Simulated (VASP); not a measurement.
# HgPd (P4/mmm) in VASP: single point with r2SCAN

Aim: the single point of HgPd with r2SCAN.

All numbers are computed with VASP 6.6.1; they aren't measurements. Logs are shortened: lines on timing, memory, paths and dates and some standing lists are left out, and cuts for length are marked.

**1. The cell of the first run**

Symmetry: P4/mmm, No. 123, tetragonal system. Conventional cell: a = 3.073 Å, b = 3.073 Å, c = 3.814 Å, α = 90.00°, β = 90.00°, γ = 90.00°. Within 3.9 Å of Hg (site symmetry 4/mmm) lie 8 Pd at 2.89 Å and 6 Hg at 3.07 to 3.81 Å. Pd (site symmetry 4/mmm) has 8 Hg at 2.89 Å and 6 Pd at 3.07 to 3.81 Å within 3.9 Å.

**2. Single point, r2SCAN (18.01 Å³/atom)**

Contents of POSCAR:

```
HgPd
1.0
    3.0726862429      0.0000000000      0.0000000000
    0.0000000000      3.0726862429      0.0000000000
    0.0000000000      0.0000000000      3.8142873000
Hg Pd
1 1
Direct
    0.0000000000      0.0000000000      0.0000000000
    0.5000000000      0.5000000000      0.5000000000
```

Contents of INCAR.step1:

```
  ALGO = Normal
  EDIFF = 1E-5
  ENCUT = 690
  GGA = PE
  GGA_COMPAT = F
  ISMEAR = 0
  LASPH = T
  LCHARG = F
  LREAL = F
  LWAVE = T
  NBANDS = 26
  NELM = 120
  PREC = Accurate
  SIGMA = 0.1
```

Contents of INCAR.step2:

```
  ALGO = Normal
  EDIFF = 1E-6
  ENCUT = 690
  GGA_COMPAT = F
  ISIF = 2
  ISMEAR = 0
  ISTART = 1
  LASPH = T
  LCHARG = F
  LMIXTAU = T
  LREAL = F
  LWAVE = F
  METAGGA = R2SCAN
  NBANDS = 26
  NELM = 120
  PREC = Accurate
  SIGMA = 0.1
```

Contents of KPOINTS:

```
k-points
0
Gamma
  14 14 12
```

Potentials or basis: VASP PAW PBE potentials, release 64 (Hg_sv_GW, Pd_sv_GW).

Command:

```sh
cat potpaw_PBE.64/Hg_sv_GW/POTCAR potpaw_PBE.64/Pd_sv_GW/POTCAR > POTCAR
cp INCAR.step1 INCAR
mpirun -np 1 vasp_std > vasp.out
cp INCAR.step2 INCAR
mpirun -np 1 vasp_std > vasp.out
```

OUTCAR:

```text
EDIFF = 1E-6
   ENCUT = 690
   ISIF = 2
   ISMEAR = 0
   ISTART = 1
   LASPH = T
   LREAL = F
   METAGGA = R2SCAN
   NELM = 120
   PREC = Accurate

 ion  position               nearest neighbor table
   1  0.000  0.000  0.000-   2 2.89   2 2.89   2 2.89   2 2.89   2 2.89   2 2.89   2 2.89   2 2.89

   2  0.500  0.500  0.500-   1 2.89   1 2.89   1 2.89   1 2.89   1 2.89   1 2.89   1 2.89   1 2.89

  LATTYP: Found a simple tetragonal cell.
 ALAT       =     3.0726862429
 C/A-ratio  =     1.2413526792

  Lattice vectors:

 A1 = (   3.0726862429,   0.0000000000,   0.0000000000)
 A2 = (   0.0000000000,   3.0726862429,   0.0000000000)
 A3 = (   0.0000000000,   0.0000000000,   3.8142873000)

Analysis of symmetry for initial positions (statically):
=====================================================================
 Subroutine PRICEL returns:
 Original cell was already a primitive cell.

 Routine SETGRP: Setting up the symmetry group for a
 simple tetragonal supercell.

 Subroutine GETGRP returns: Found 16 space group operations
 (whereof 16 operations were pure point group operations)
 out of a pool of 16 trial point group operations.

The static configuration has the point symmetry D_4h.

Analysis of symmetry for dynamics (positions and initial velocities):
=====================================================================
 Subroutine PRICEL returns:
 Original cell was already a primitive cell.

 Routine SETGRP: Setting up the symmetry group for a
 simple tetragonal supercell.

 Subroutine GETGRP returns: Found 16 space group operations
 (whereof 16 operations were pure point group operations)
 out of a pool of 16 trial point group operations.

The dynamic configuration has the point symmetry D_4h.

 Subroutine INISYM returns: Found 16 space group operations
 (whereof 16 operations are pure point group operations),
 and found     1 'primitive' translations

----------------------------------------------------------------------------------------

                                     Primitive cell

  volume of cell :      36.0122

  direct lattice vectors                    reciprocal lattice vectors
     3.072686243  0.000000000  0.000000000     0.325448133  0.000000000  0.000000000
     0.000000000  3.072686243  0.000000000     0.000000000  0.325448133  0.000000000
     0.000000000  0.000000000  3.814287300     0.000000000  0.000000000  0.262172176

  length of vectors
[... 80 lines left out ...]
   ENCUT  =  690.0 eV  50.71 Ry    7.12 a.u.   6.58  6.58  8.17*2*pi/ulx,y,z
   NELM   =    120;   NELMIN=  2; NELMDL=  0     # of ELM steps
   EDIFF  = 0.1E-05   stopping-criterion for ELM
   LREAL  =      F    real-space projection
   EDIFFG = 0.1E-04   stopping-criterion for IOM
   NSW    =      0    number of steps for IOM
   IBRION =     -1    ionic relax: 0-MD 1-quasi-New 2-CG
   NFREE  =      0    steps in history (QN), initial steepest desc. (CG)
   ISIF   =      2    stress and relaxation
   ISYM   =      2    0-nonsym 1-usesym 2-fastsym
   POTIM  = 0.5000    time-step for ionic-motion
   TEBEG  =    0.0;   TEEND  =   0.0 temperature during run
   PSTRESS=    0.0 pullay stress
   NELECT =      38.0000    total number of electrons
   NUPDOWN=      -1.0000    fix difference up-down
   EMIN   =  10.00;   EMAX   =-10.00  energy-range for DOS
   EFERMI =   0.00;   METHOD = LEGACY
   ISMEAR =     0;   SIGMA  =   0.10  broadening in eV -4-tet -1-fermi 0-gaus
   EFERMI_NEDOS =   21; number of points for ismear=-14 and -15
   IALGO  =     38    algorithm
   IMIX   =      4    mixing-type and parameters
     AMIX     =   0.40;   BMIX     =  1.00
     AMIX_MAG =   1.60;   BMIX_MAG =  1.00
  volume/ion in A,a.u.               =      18.01       121.51
  Fermi-wavevector in a.u.,A,eV,Ry     =   1.666682  3.149572 37.794658  2.777829
  Thomas-Fermi vector in A             =   2.752836
   LORBIT       =      0    0 simple, 1 ext, 2 COOP (PROOUT), +10 PAW based schemes
   METAGGA = R2SCAN    functional components
   LHFCALC =     F    Hartree Fock is set to
   AEXX    =    0.0000 exact exchange contribution
   IVDW    =     0    specifies the selected vdW correction
   LEPSILON=     F    determine dielectric tensor
   LRPA    =     F    only Hartree local field effects (RPA)
 non-spin polarized calculation
 Gauss-broadening in eV      SIGMA  =   0.10
  energy-cutoff  :      690.00
  volume of cell :       36.01
 maximum number of plane-waves:      1505
 NGX is ok and might be reduce to    28
   NGX = 13   NGY = 13   NGZ = 17

 number of electron      38.0000002 magnetization

 Free energy of the ion-electron system (eV)
  ---------------------------------------------------
  ext. energy  EPLUGINS =         0.00000000
  ---------------------------------------------------
  free energy    TOTEN  =       -71.20366700 eV

  energy without entropy =      -71.20071606  energy(sigma->0) =      -71.20219153

 E-fermi :   7.7502     XC(G=0): -13.4647

 val. band max:        7.7400233536   @ k =   0.2857   0.2143   0.5000
 cond. band min:       7.7643280698   @ k =   0.3571   0.0714   0.4167
 fundamental gap:      0.0243047162
 Fermi energy:         7.7502040266

 k-point     1 :       0.0000    0.0000    0.0000
  band No.  band energies     occupation
      1    -109.9713      2.00000
      2     -78.7092      2.00000
      3     -57.7008      2.00000
      4     -57.7008      2.00000
      5     -57.6874      2.00000
      6     -43.6700      2.00000
[... 685 lines left out ...]
     25      20.9221      0.00000
     26      21.3583      0.00000

 [... further k-points ...]

------------------------ aborting loop because EDIFF is reached ----------------------------------------

  FORCE on cell =-STRESS in cart. coord.  units (eV):
  Direction    XX          YY          ZZ          XY          YZ          ZX
  --------------------------------------------------------------------------------------
  -------------------------------------------------------------------------------------
  Total       -0.8228695     -0.8228695     -0.8306737      0.0000000     -0.0000000      0.0000000
  in kB      -36.6093241    -36.6093241    -36.9565314      0.0000000     -0.0000000      0.0000000
  external PRESSURE =     -36.7250598 kB  Pullay stress =       0.0000000 kB

 VOLUME and BASIS-vectors are now :
 -----------------------------------------------------------------------------
  energy-cutoff  :      690.00
  volume of cell :       36.01
      direct lattice vectors                 reciprocal lattice vectors
     3.072686243  0.000000000  0.000000000     0.325448133  0.000000000  0.000000000
     0.000000000  3.072686243  0.000000000     0.000000000  0.325448133  0.000000000
     0.000000000  0.000000000  3.814287300     0.000000000  0.000000000  0.262172176

 POSITION                                       TOTAL-FORCE (eV/Angst)
 -----------------------------------------------------------------------------------
      0.00000      0.00000      0.00000         0.000000      0.000000      0.000000
      1.53634      1.53634      1.90714         0.000000      0.000000      0.000000
 -----------------------------------------------------------------------------------
    total drift:                                0.000000      0.000000      0.000000

  FREE ENERGIE OF THE ION-ELECTRON SYSTEM (eV)
  ---------------------------------------------------
  free  energy   TOTEN  =       -71.2036669992 eV

  energy  without entropy=      -71.2007160637  energy(sigma->0) =      -71.20219153
```

Run time: 10 min. Hardware: 1 thread of AMD EPYC 9R45 (Zen 5), shared host; peak memory 0.54 GiB.

What came out:

```
Free energy            : -71.2037 eV
Pressure               : -3.7 GPa
Band gap on the k mesh : zero (bands 19 and 20 overlap by 3.81 eV)
```

Caveat: the cell stands under tension; the PAW data sets were made with another functional, which shifts forces and pressure a little; spin-orbit coupling is left out, which moves the levels of the heavy elements.

The gap in the log of VASP goes by the Fermi energy; the results here count the filled bands.